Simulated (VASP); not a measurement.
# CsSnI3 (Pm-3m) in VASP: single point with LDA

Aim: the single point of CsSnI3 with LDA.

Program: VASP 6.6.1. These are calculated values, not measurements. Logs are shortened: lines on timing, memory, paths and dates and some standing lists are left out, and cuts for length are marked.

**1. The cell of the first run**

The structure is cubic, space group Pm-3m (No. 221). The conventional cell has a = 6.286 Å, b = 6.286 Å, c = 6.286 Å, α = 90.00°, β = 90.00°, γ = 90.00°. Cs (site symmetry m-3m) has 12 I at 4.45 Å and 8 Sn at 5.44 Å within 5.8 Å. Within 4.1 Å of Sn (site symmetry m-3m) lie 6 I at 3.14 Å. Within 4.1 Å of I (site symmetry 4/mmm) lie 2 Sn at 3.14 Å.

**2. Single point, LDA**

File INCAR:

```
  ALGO = Normal
  EDIFF = 1E-6
  ENCUT = 520
  GGA = CA
  ISIF = 2
  ISMEAR = 0
  LASPH = T
  LCHARG = T
  LELF = T
  LREAL = Auto
  LUSENCCL = F
  LVHAR = T
  LWAVE = F
  NBANDS = 202
  NELM = 100
  PREC = Accurate
  SIGMA = 0.01
```

File KPOINTS:

```
k-points
0
Gamma
  2 2 2
```

File POSCAR:

```
CsSnI3
1.0
   12.5724560000      0.0000000000      0.0000000000
    0.0000000000     12.5724560000      0.0000000000
    0.0000000000      0.0000000000     12.5724560000
Cs Sn I
8 8 24
Direct
    0.2500000000      0.2500000000      0.2500000000
    0.2500000000      0.2500000000      0.7500000000
    0.2500000000      0.7500000000      0.2500000000
    0.2500000000      0.7500000000      0.7500000000
    0.7500000000      0.2500000000      0.2500000000
    0.7500000000      0.2500000000      0.7500000000
    0.7500000000      0.7500000000      0.2500000000
    0.7500000000      0.7500000000      0.7500000000
    0.0000000000      0.0000000000      0.0000000000
    0.0000000000      0.0000000000      0.5000000000
    0.0000000000      0.5000000000      0.0000000000
    0.0000000000      0.5000000000      0.5000000000
    0.5000000000      0.0000000000      0.0000000000
    0.5000000000      0.0000000000      0.5000000000
    0.5000000000      0.5000000000      0.0000000000
    0.5000000000      0.5000000000      0.5000000000
    0.2500000000      0.0000000000      0.0000000000
    0.2500000000      0.0000000000      0.5000000000
    0.2500000000      0.5000000000      0.0000000000
    0.2500000000      0.5000000000      0.5000000000
    0.7500000000      0.0000000000      0.0000000000
    0.7500000000      0.0000000000      0.5000000000
    0.7500000000      0.5000000000      0.0000000000
    0.7500000000      0.5000000000      0.5000000000
    0.0000000000      0.0000000000      0.2500000000
    0.0000000000      0.0000000000      0.7500000000
    0.0000000000      0.5000000000      0.2500000000
    0.0000000000      0.5000000000      0.7500000000
    0.5000000000      0.0000000000      0.2500000000
    0.5000000000      0.0000000000      0.7500000000
    0.5000000000      0.5000000000      0.2500000000
    0.5000000000      0.5000000000      0.7500000000
    0.0000000000      0.2500000000      0.0000000000
    0.0000000000      0.2500000000      0.5000000000
    0.0000000000      0.7500000000      0.0000000000
    0.0000000000      0.7500000000      0.5000000000
    0.5000000000      0.2500000000      0.0000000000
    0.5000000000      0.2500000000      0.5000000000
    0.5000000000      0.7500000000      0.0000000000
    0.5000000000      0.7500000000      0.5000000000
```

Potentials or basis: VASP PAW LDA potentials, release 64 (Cs_sv, Sn_d, I).

On the command line:

```sh
> cat potpaw_LDA.64/Cs_sv/POTCAR potpaw_LDA.64/Sn_d/POTCAR potpaw_LDA.64/I/POTCAR > POTCAR
> mpirun -np 1 vasp_std > vasp.out
```

OUTCAR:

```text
EDIFF = 1E-6
   ENCUT = 520
   GGA = CA
   ISIF = 2
   ISMEAR = 0
   LASPH = T
   LREAL = Auto
   NELM = 100
   PREC = Accurate

 ion  position               nearest neighbor table
   1  0.250  0.250  0.250-
   2  0.250  0.250  0.750-
   3  0.250  0.750  0.250-
   4  0.250  0.750  0.750-
   5  0.750  0.250  0.250-
   6  0.750  0.250  0.750-
   7  0.750  0.750  0.250-
   8  0.750  0.750  0.750-
   9  0.000  0.000  0.000-  17 3.14  21 3.14  25 3.14  26 3.14  33 3.14  35 3.14
  10  0.000  0.000  0.500-  18 3.14  22 3.14  25 3.14  26 3.14  34 3.14  36 3.14
  11  0.000  0.500  0.000-  19 3.14  23 3.14  27 3.14  28 3.14  33 3.14  35 3.14
  12  0.000  0.500  0.500-  20 3.14  24 3.14  27 3.14  28 3.14  34 3.14  36 3.14
  13  0.500  0.000  0.000-  17 3.14  21 3.14  29 3.14  30 3.14  37 3.14  39 3.14
  14  0.500  0.000  0.500-  18 3.14  22 3.14  29 3.14  30 3.14  38 3.14  40 3.14
  15  0.500  0.500  0.000-  19 3.14  23 3.14  31 3.14  32 3.14  37 3.14  39 3.14
  16  0.500  0.500  0.500-  20 3.14  24 3.14  31 3.14  32 3.14  38 3.14  40 3.14
  17  0.250  0.000  0.000-   9 3.14  13 3.14
  18  0.250  0.000  0.500-  10 3.14  14 3.14
  19  0.250  0.500  0.000-  11 3.14  15 3.14
  20  0.250  0.500  0.500-  12 3.14  16 3.14
  21  0.750  0.000  0.000-   9 3.14  13 3.14
  22  0.750  0.000  0.500-  10 3.14  14 3.14
[... 16 lines left out ...]
  39  0.500  0.750  0.000-  13 3.14  15 3.14
  40  0.500  0.750  0.500-  14 3.14  16 3.14

  LATTYP: Found a simple cubic cell.
 ALAT       =    12.5724560000

  Lattice vectors:

 A1 = (  12.5724560000,   0.0000000000,   0.0000000000)
 A2 = (   0.0000000000,  12.5724560000,   0.0000000000)
 A3 = (   0.0000000000,   0.0000000000,  12.5724560000)

Analysis of symmetry for initial positions (statically):
=====================================================================
 Subroutine PRICEL returns following result:

  LATTYP: Found a simple cubic cell.
 ALAT       =     6.2862280000

  Lattice vectors:

 A1 = (   6.2862280000,   0.0000000000,   0.0000000000)
 A2 = (   0.0000000000,   6.2862280000,   0.0000000000)
 A3 = (   0.0000000000,   0.0000000000,   6.2862280000)

   8 primitive cells build up your supercell.

 Routine SETGRP: Setting up the symmetry group for a
 simple cubic supercell.

 Subroutine GETGRP returns: Found 48 space group operations
 (whereof 48 operations were pure point group operations)
 out of a pool of 48 trial point group operations.

The static configuration has the point symmetry O_h .

Analysis of symmetry for dynamics (positions and initial velocities):
=====================================================================
 Subroutine PRICEL returns following result:

  LATTYP: Found a simple cubic cell.
 ALAT       =     6.2862280000

  Lattice vectors:

 A1 = (   6.2862280000,   0.0000000000,   0.0000000000)
 A2 = (   0.0000000000,   6.2862280000,   0.0000000000)
 A3 = (   0.0000000000,   0.0000000000,   6.2862280000)

   8 primitive cells build up your supercell.

 Routine SETGRP: Setting up the symmetry group for a
 simple cubic supercell.

 Subroutine GETGRP returns: Found 48 space group operations
 (whereof 48 operations were pure point group operations)
 out of a pool of 48 trial point group operations.

The dynamic configuration has the point symmetry O_h .

 Subroutine INISYM returns: Found 48 space group operations
 (whereof 48 operations are pure point group operations),
 and found     8 'primitive' translations

----------------------------------------------------------------------------------------

                                     Primitive cell

  volume of cell :     248.4108

  direct lattice vectors                    reciprocal lattice vectors
     6.286228000  0.000000000  0.000000000     0.159077908  0.000000000  0.000000000
     0.000000000  6.286228000  0.000000000     0.000000000  0.159077908  0.000000000
     0.000000000  0.000000000  6.286228000     0.000000000  0.000000000  0.159077908

  length of vectors
     6.286228000  6.286228000  6.286228000     0.159077908  0.159077908  0.159077908

  position of ions in fractional coordinates (direct lattice)
     0.500000000  0.500000000  0.500000000
     0.000000000  0.000000000  0.000000000
     0.500000000  0.000000000  0.000000000
     0.000000000  0.000000000  0.500000000
     0.000000000  0.500000000  0.000000000

  ion indices of the primitive-cell ions
   primitive index   ion index
                 1           1
                 2           9
                 3          17
                 4          25
                 5          33

----------------------------------------------------------------------------------------

 KPOINTS: k-points

Automatic generation of k-mesh.
 Grid dimensions read from file:
 generate k-points for:    2    2    2

 Generating k-lattice:

  Cartesian coordinates                     Fractional coordinates (reciprocal lattice)
     0.039769477  0.000000000  0.000000000     0.500000000  0.000000000  0.000000000
     0.000000000  0.039769477  0.000000000     0.000000000  0.500000000  0.000000000
     0.000000000  0.000000000  0.039769477     0.000000000  0.000000000  0.500000000

  Length of vectors
     0.039769477  0.039769477  0.039769477

  Shift w.r.t. Gamma in fractional coordinates (k-lattice)
     0.000000000  0.000000000  0.000000000

 Subroutine IBZKPT returns following result:
 ===========================================

 Found      4 irreducible k-points:

 Following reciprocal coordinates:
            Coordinates               Weight
  0.000000  0.000000  0.000000      1.000000
  0.500000  0.000000  0.000000      3.000000
  0.500000  0.500000  0.000000      3.000000
  0.500000  0.500000  0.500000      1.000000
   k-points           NKPTS =      4   k-points in BZ     NKDIM =      4   number of bands    NBANDS=    202
   number of dos      NEDOS =    301   number of ions     NIONS =     40
   total plane-waves  NPLWV = 884736
   dimension x,y,z NGX =    96 NGY =   96 NGZ =   96
   dimension x,y,z NGXF=   192 NGYF=  192 NGZF=  192
   ions per type =               8   8  24
   NGX,Y,Z   is equivalent  to a cutoff of  12.69, 12.69, 12.69 a.u.
   NGXF,Y,Z  is equivalent  to a cutoff of  25.39, 25.39, 25.39 a.u.
 SYSTEM =  unknown system
   PREC   = accura    normal or accurate (medium, high low for compatibility)
   ISTART =      0    job   : 0-new  1-cont  2-samecut
   ICHARG =      2    charge: 1-file 2-atom 10-const
   ISPIN  =      1    spin polarized calculation?
   LNONCOLLINEAR =      F non collinear calculations
   LSORBIT =      F    spin-orbit coupling
   LASPH  =      T    aspherical Exc in radial PAW
   ENCUT  =  520.0 eV  38.22 Ry    6.18 a.u.  23.38 23.38 23.38*2*pi/ulx,y,z
   NELM   =    100;   NELMIN=  2; NELMDL= -5     # of ELM steps
   EDIFF  = 0.1E-05   stopping-criterion for ELM
   LREAL  =      T    real-space projection
   EDIFFG = 0.1E-04   stopping-criterion for IOM
   NSW    =      0    number of steps for IOM
[... 5 lines left out ...]
   TEBEG  =    0.0;   TEEND  =   0.0 temperature during run
   PSTRESS=    0.0 pullay stress
   NELECT =     352.0000    total number of electrons
   NUPDOWN=      -1.0000    fix difference up-down
   EMIN   =  10.00;   EMAX   =-10.00  energy-range for DOS
   EFERMI =   0.00;   METHOD = LEGACY
   ISMEAR =     0;   SIGMA  =   0.01  broadening in eV -4-tet -1-fermi 0-gaus
   EFERMI_NEDOS =   21; number of points for ismear=-14 and -15
   IALGO  =     38    algorithm
   IMIX   =      4    mixing-type and parameters
     AMIX     =   0.40;   BMIX     =  1.00
     AMIX_MAG =   1.60;   BMIX_MAG =  1.00
  volume/ion in A,a.u.               =      49.68       335.27
  Fermi-wavevector in a.u.,A,eV,Ry     =   0.919395  1.737405 11.500837  0.845288
  Thomas-Fermi vector in A             =   2.044584
   LORBIT       =      0    0 simple, 1 ext, 2 COOP (PROOUT), +10 PAW based schemes
   GGA     = CA    functional components
   LHFCALC =     F    Hartree Fock is set to
   AEXX    =    0.0000 exact exchange contribution
   IVDW    =     0    specifies the selected vdW correction
   LEPSILON=     F    determine dielectric tensor
   LRPA    =     F    only Hartree local field effects (RPA)
 non-spin polarized calculation
 Gauss-broadening in eV      SIGMA  =   0.01
  energy-cutoff  :      520.00
  volume of cell :     1987.29
 maximum number of plane-waves:     53643
 NGX is ok and might be reduce to    96
   NGX = 47   NGY = 47   NGZ = 47

 number of electron     351.9999854 magnetization

 Free energy of the ion-electron system (eV)
  ---------------------------------------------------
  ext. energy  EPLUGINS =         0.00000000
  ---------------------------------------------------
  free energy    TOTEN  =      -126.79428751 eV

  energy without entropy =     -126.79428751  energy(sigma->0) =     -126.79428751

 E-fermi :   2.1965     XC(G=0):  -7.7296

 val. band max:        2.1478214548   @ k =   0.0000   0.0000   0.0000
 cond. band min:       2.5693582861   @ k =   0.0000   0.0000   0.0000
 fundamental gap:      0.4215368313
 Fermi energy:         2.1965012897

 k-point     1 :       0.0000    0.0000    0.0000
  band No.  band energies     occupation
      1     -19.8514      2.00000
      2     -19.8511      2.00000
      3     -19.8511      2.00000
      4     -19.8511      2.00000
      5     -19.8508      2.00000
      6     -19.8508      2.00000
[... 180 lines left out ...]
    187       3.3201      0.00000
    188       3.3201      0.00000

 k-point     2 :       0.5000    0.0000    0.0000
  band No.  band energies     occupation
      1     -19.8513      2.00000
      2     -19.8513      2.00000
      3     -19.8509      2.00000
      4     -19.8509      2.00000
      5     -19.8509      2.00000
      6     -19.8509      2.00000
[... 180 lines left out ...]
    187       4.7805      0.00000
    188       4.7805      0.00000

 k-point     3 :       0.5000    0.5000    0.0000
  band No.  band energies     occupation
      1     -19.8511      2.00000
      2     -19.8511      2.00000
      3     -19.8511      2.00000
      4     -19.8511      2.00000
      5     -19.8508      2.00000
      6     -19.8508      2.00000
[... 180 lines left out ...]
    187       4.7174      0.00000
    188       4.7174      0.00000

 k-point     4 :       0.5000    0.5000    0.5000
  band No.  band energies     occupation
      1     -19.8510      2.00000
      2     -19.8510      2.00000
      3     -19.8510      2.00000
      4     -19.8510      2.00000
      5     -19.8510      2.00000
      6     -19.8510      2.00000
[... 180 lines left out ...]
    187       4.6581      0.00000
    188       4.6581      0.00000
 [bands above 188 left out]

------------------------ aborting loop because EDIFF is reached ----------------------------------------

  FORCE on cell =-STRESS in cart. coord.  units (eV):
  Direction    XX          YY          ZZ          XY          YZ          ZX
  --------------------------------------------------------------------------------------
  -------------------------------------------------------------------------------------
  Total      -21.8369721    -21.8369721    -21.8369721     -0.0000000     -0.0000000     -0.0000000
  in kB      -17.6052675    -17.6052675    -17.6052675     -0.0000000     -0.0000000     -0.0000000
  external PRESSURE =     -17.6052675 kB  Pullay stress =       0.0000000 kB

 VOLUME and BASIS-vectors are now :
 -----------------------------------------------------------------------------
  energy-cutoff  :      520.00
  volume of cell :     1987.29
      direct lattice vectors                 reciprocal lattice vectors
    12.572456000  0.000000000  0.000000000     0.079538954  0.000000000  0.000000000
     0.000000000 12.572456000  0.000000000     0.000000000  0.079538954  0.000000000
     0.000000000  0.000000000 12.572456000     0.000000000  0.000000000  0.079538954

 POSITION                                       TOTAL-FORCE (eV/Angst)
 -----------------------------------------------------------------------------------
      3.14311      3.14311      3.14311        -0.000000      0.000000      0.000000
      3.14311      3.14311      9.42934        -0.000000      0.000000      0.000000
      3.14311      9.42934      3.14311         0.000000      0.000000     -0.000000
      3.14311      9.42934      9.42934        -0.000000      0.000000     -0.000000
      9.42934      3.14311      3.14311        -0.000000      0.000000     -0.000000
      9.42934      3.14311      9.42934        -0.000000     -0.000000     -0.000000
[... 32 lines left out ...]
      6.28623      9.42934      0.00000        -0.000000     -0.000000      0.000000
      6.28623      9.42934      6.28623        -0.000000     -0.000000      0.000000
 -----------------------------------------------------------------------------------
    total drift:                                0.000000     -0.000000      0.000000

  FREE ENERGIE OF THE ION-ELECTRON SYSTEM (eV)
  ---------------------------------------------------
  free  energy   TOTEN  =      -126.7942875132 eV

  energy  without entropy=     -126.7942875132  energy(sigma->0) =     -126.79428751
```

Run time: 4.2 min. Hardware: 1 × NVIDIA H100 80GB with 1 thread of AMD EPYC 7R13 (Zen 3), shared host; peak memory 2.7 GiB.

What came out:

| Quantity | Value |
| --- | --- |
| Free energy | -126.7943 eV |
| Pressure | -1.8 GPa |
| Band gap on the k mesh | 0.42 eV |

Caveat: semilocal functionals underestimate gaps, and a narrow one can read as zero; spin-orbit coupling is left out, which moves the levels of the heavy elements.
